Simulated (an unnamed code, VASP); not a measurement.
# SnS2: VASP beside the unnamed code, part 2 of 2

Aim: how closely do two programs agree when they are given the same cell, functional and k mesh? The cell is taken from a series of runs on this material, whose earlier steps may have relaxed, scaled, displaced or heated it; both programs get it as it stands.

VASP 6.6.1 and the unnamed code.

So far. Step 2 (unnamed code: single point, HSE06): The run ends at a pressure of -3.53 GPa, with forces up to 0.51 eV/Å.

### 3. VASP: single point, HSE06

Level of this step: HSE06; plane waves and PAW (Sn_d, S) (VASP).

The same cell, functional, mesh and smearing now go to VASP, with its own data sets.

Lines of VASP's logs that name or quote its potential files are left out.

The run reads the wave functions of an earlier VASP run, which isn't shown here.

The input, INCAR:

```
SYSTEM = SnS2
PREC = Accurate
ENCUT = 400
EDIFF = 1E-06
NELM = 100
ISMEAR = -1
SIGMA = 0.02
LREAL = .FALSE.
ALGO = Normal
LHFCALC = .TRUE.
AEXX = 0.25
GGA = PE
HFSCREEN = 0.208
LASPH = .TRUE.
NBANDS = 19
PRECFOCK = Fast
LORBIT = 11
LWAVE = .FALSE.
LCHARG = .FALSE.
KPAR = 8
ISIF = 2
```

The input, POSCAR:

```
SnS2
1.0
    3.7796715200      0.0000000000      0.0000000000
   -1.8898357600      3.2732915543      0.0000000000
    0.0000000000      0.0000000000      5.6255759060
Sn S
1 2
Direct
    0.0000000000      0.0000000000      0.0000000000
    0.6666666667      0.3333333333      0.7442712239
    0.3333333333      0.6666666667      0.2557287761
```

The input, KPOINTS:

```
Automatic mesh
0
Gamma
6 6 3
0 0 0
```

Potentials, in the order of the species: Sn_d and S (PBE family, release 64).

On the command line:

```sh
$ mpirun -np 8 vasp_std
```

Numbers of over 12 decimals in the logs are rounded to 6 here.

Log:

```text
[banner, memory and clock lines left out]
running    8 mpi-ranks, on    1 nodes
 distrk:  each k-point on    1 cores,    8 groups
 distr:  one band on    1 cores,    1 groups

 POSCAR found type information on POSCAR SnS
 POSCAR found :  2 types and       3 ions
|                                                                             |
|           W    W    AA    RRRRR   N    N  II  N    N   GGGG   !!!           |
|           W    W   A  A   R    R  NN   N  II  NN   N  G    G  !!!           |
|           W    W  A    A  R    R  N N  N  II  N N  N  G       !!!           |
|           W WW W  AAAAAA  RRRRR   N  N N  II  N  N N  G  GGG   !            |
|           WW  WW  A    A  R   R   N   NN  II  N   NN  G    G                |
|           W    W  A    A  R    R  N    N  II  N    N   GGGG   !!!           |
|                                                                             |
|     For optimal performance we recommend to set                             |
|       NCORE = 2 up to number-of-cores-per-socket                            |
|     NCORE specifies how many cores store one orbital (NPAR=cpu/NCORE).      |
|     This setting can greatly improve the performance of VASP for DFT.       |
|     The default, NCORE=1 might be grossly inefficient on modern             |
|     multi-core architectures or massively parallel machines. Do your        |
|     Unfortunately you need to use the default for GW and RPA                |
|     calculations (for HF NCORE is supported but not extensively tested      |
|     yet).                                                                   |
|                                                                             |

 LDA part: xc-table for (Slater+PW92), standard interpolation
 found WAVECAR, reading the header
 POSCAR, INCAR and KPOINTS ok, starting setup
 FFT: planning ... GRIDC
 FFT: planning ... GRID_SOFT
 FFT: planning ... GRID
 reading WAVECAR
 the WAVECAR file was read successfully
 initial charge from wavefunction
 entering main loop
       N       E                     dE             d eps       ncg     rms          rms(c)
DAV:   1    -0.160645681503E+02   -0.16065E+02   -0.52652E-01   690   0.593E+00    0.149E+00
DAV:   2    -0.160738400372E+02   -0.92719E-02   -0.43006E-02   705   0.125E+00    0.972E-01
DAV:   3    -0.160728568342E+02    0.98320E-03   -0.32556E-03   990   0.414E-01    0.614E-01
DAV:   4    -0.160725734378E+02    0.28340E-03   -0.46687E-04   782   0.155E-01    0.349E-01
DAV:   5    -0.160724748808E+02    0.98557E-04   -0.80124E-05   783   0.790E-02    0.196E-01
DAV:   6    -0.160724406915E+02    0.34189E-04   -0.30464E-05   756   0.460E-02    0.107E-01
DAV:   7    -0.160724312347E+02    0.94568E-05   -0.96526E-06   845   0.237E-02    0.616E-02
DAV:   8    -0.160724284974E+02    0.27373E-05   -0.18796E-06   583   0.116E-02    0.367E-02
DAV:   9    -0.160724277166E+02    0.78078E-06   -0.70837E-07   373   0.772E-03
   1 F= -.16072428E+02 E0= -.16072428E+02  d E =-.367372E-12
```

OUTCAR, selected parts (step 3):

```text
ion  position               nearest neighbor table
   1  0.000  0.000  0.000-   2 2.61   3 2.61   2 2.61   3 2.61   2 2.61   3 2.61
   2  0.667  0.333  0.744-   1 2.61   1 2.61   1 2.61
   3  0.333  0.667  0.256-   1 2.61   1 2.61   1 2.61

  LATTYP: Found a hexagonal cell.
 ALAT       =     3.7796715200
 C/A-ratio  =     1.4883769333

 Subroutine GETGRP returns: Found 12 space group operations
 (whereof 12 operations were pure point group operations)

The static configuration has the point symmetry D_3d.

 Found     17 irreducible k-points:

   k-points           NKPTS =     17   k-points in BZ     NKDIM =    108   number of bands    NBANDS=     19

   dimension x,y,z NGX =    28 NGY =   28 NGZ =   40
   dimension x,y,z NGXF=    56 NGYF=   56 NGZF=   80

   ENCUT  =  400.0 eV  29.40 Ry    5.42 a.u.   6.16  6.16  9.17*2*pi/ulx,y,z

   NELECT =      26.0000    total number of electrons

 k-points in reciprocal lattice and weights: Automatic mesh
   0.00000000  0.00000000  0.00000000       0.009
   0.16666667  0.00000000  0.00000000       0.056
   0.33333333  0.00000000  0.00000000       0.056
   0.50000000 -0.00000000  0.00000000       0.028
   0.16666667  0.16666667  0.00000000       0.056
   0.33333333  0.16666667  0.00000000       0.111
   0.33333333  0.33333333  0.00000000       0.019
   0.00000000  0.00000000  0.33333333       0.019
   0.16666667  0.00000000  0.33333333       0.056
[...]
-0.16666667  0.50000000  0.33333333       0.111
   0.33333333  0.33333333  0.33333333       0.037

  exchange ACFDT corr.  =         0.00000000  see jH, gK, PRB 81, 115126

 average (electrostatic) potential at core
       1 -96.1965       2 -82.4559       3 -82.4559

 E-fermi :   4.7161

 k-point     1 :       0.0000    0.0000    0.0000
  band No.  band energies     occupation
    ...
      9       3.0119      2.00000
     10       3.0119      2.00000
     11       3.2427      2.00000
     12       3.2427      2.00000
     13       4.2370      2.00000
     14       6.0534      0.00000
     15       8.0365      0.00000
     16      10.0744      0.00000
     17      10.0744      0.00000
     18      14.4146      0.00000
    ...

 k-point     2 :       0.1667    0.0000    0.0000
  band No.  band energies     occupation
    ...
      9       1.1042      2.00000
     10       2.1604      2.00000
     11       2.3780      2.00000
     12       3.6369      2.00000
     13       4.1047      2.00000
     14       7.1942      0.00000
     15       8.9607      0.00000
     16      10.0468      0.00000
     17      10.5430      0.00000
     18      12.7386      0.00000
    ...

 k-point     3 :       0.3333    0.0000    0.0000
  band No.  band energies     occupation
    ...
      9      -0.1507      2.00000
     10       1.0942      2.00000
     11       1.3170      2.00000
     12       3.4656      2.00000
     13       3.6561      2.00000
     14       6.6751      0.00000
     15       9.3617      0.00000
     16      10.9175      0.00000
     17      11.2166      0.00000
     18      12.2650      0.00000
    ...

  Total       -2.2700733     -2.2700733     -0.2536235      0.0000000      0.0000000     -0.0000000
  in kB      -52.2570295    -52.2570295     -5.8384066      0.0000000      0.0000000     -0.0000000
  external PRESSURE =     -36.7841552 kB  Pullay stress =       0.0000000 kB

  energy-cutoff  :      400.00
  volume of cell :       69.60
      direct lattice vectors                 reciprocal lattice vectors
     3.779671520  0.000000000  0.000000000     0.264573256  0.152751440  0.000000000
    -1.889835760  3.273291554  0.000000000     0.000000000  0.305502881  0.000000000
     0.000000000  0.000000000  5.625575906     0.000000000  0.000000000  0.177759578

 POSITION                                       TOTAL-FORCE (eV/Angst)
 -----------------------------------------------------------------------------------
      0.00000      0.00000      0.00000        -0.000000      0.000000      0.000000
      1.88984      1.09110      4.18695        -0.000000      0.000000      0.519028
     -0.00000      2.18219      1.43862         0.000000     -0.000000     -0.519028
 -----------------------------------------------------------------------------------
    total drift:                                0.000001      0.000000     -0.000003

  FREE ENERGIE OF THE ION-ELECTRON SYSTEM (eV)
  ---------------------------------------------------
  free  energy   TOTEN  =       -16.0724277166 eV

  energy  without entropy=      -16.0724277166  energy(sigma->0) =      -16.07242772

 total charge
# of ion       s       p       d       tot
------------------------------------------
    1        1.004   0.996  10.129  12.129
    2        1.359   2.333   0.000   3.692
    3        1.359   2.333   0.000   3.692
--------------------------------------------------
tot          3.721   5.662  10.129  19.513

[... 3 further parts left out ...]
```

The run ends at a pressure of -3.68 GPa, with forces up to 0.52 eV/Å.

### 4. Differences

Known differences besides the potentials themselves: exact exchange at q = 0 is treated differently, which shows on coarse meshes; VASP keeps PBE cores, the unnamed code makes them for the functional; the cutoff is 600 eV in the unnamed code and 400 eV in VASP; VASP takes a coarser grid for exact exchange (PRECFOCK = Fast). Total energies have different zeros and are not compared.

Compared:

```
              quantity  unnamed  VASP  difference
        pressure (GPa)   -3.53  -3.68       +0.15
gap on the k mesh (eV)   1.786  1.816      -0.031
```

Forces (eV/Å; atoms numbered as in POSCAR):

```
atom       unnamed x, y, z          VASP x, y, z
 Sn1   0.000, 0.000, 0.000   0.000, 0.000, 0.000
  S2   0.000, 0.000, 0.512   0.000, 0.000, 0.519
  S3  0.000, 0.000, -0.512  0.000, 0.000, -0.519
```

The forces differ by 3.3 meV/Å r.m.s., which is 1.3 % of the r.m.s. force of 0.245 eV/Å (both taken over all components). A gap on the mesh is an upper bound, since the band edges may lie between its points.

### 5. Summary of results

```
r.m.s. force difference (single point, HSE06) : 1.3 % of the r.m.s. force
```

**Reading.** The r.m.s. force difference is 1.3 % of the r.m.s. force (single point, HSE06), within the 3 % picked in this series as the mark of a large difference. Such differences can come from data sets, numerical settings and the points named under the comparisons, not from the functional's error against experiment.

[Lines on the potential files, build, host, timing and source positions are cut from VASP's logs without a mark.]

[Logs are printed without paths, hosts, clocks, repeated set-up lines and the standing remarks that a program may print on its own settings, such as how far it seeks lower states.]

[Hosts, paths, dates, database ids (printed as entryN), source tags and the programs' standing remarks are cut or masked in the printed files.]

[VASP runs that did not converge can be left out without a line of their own.]
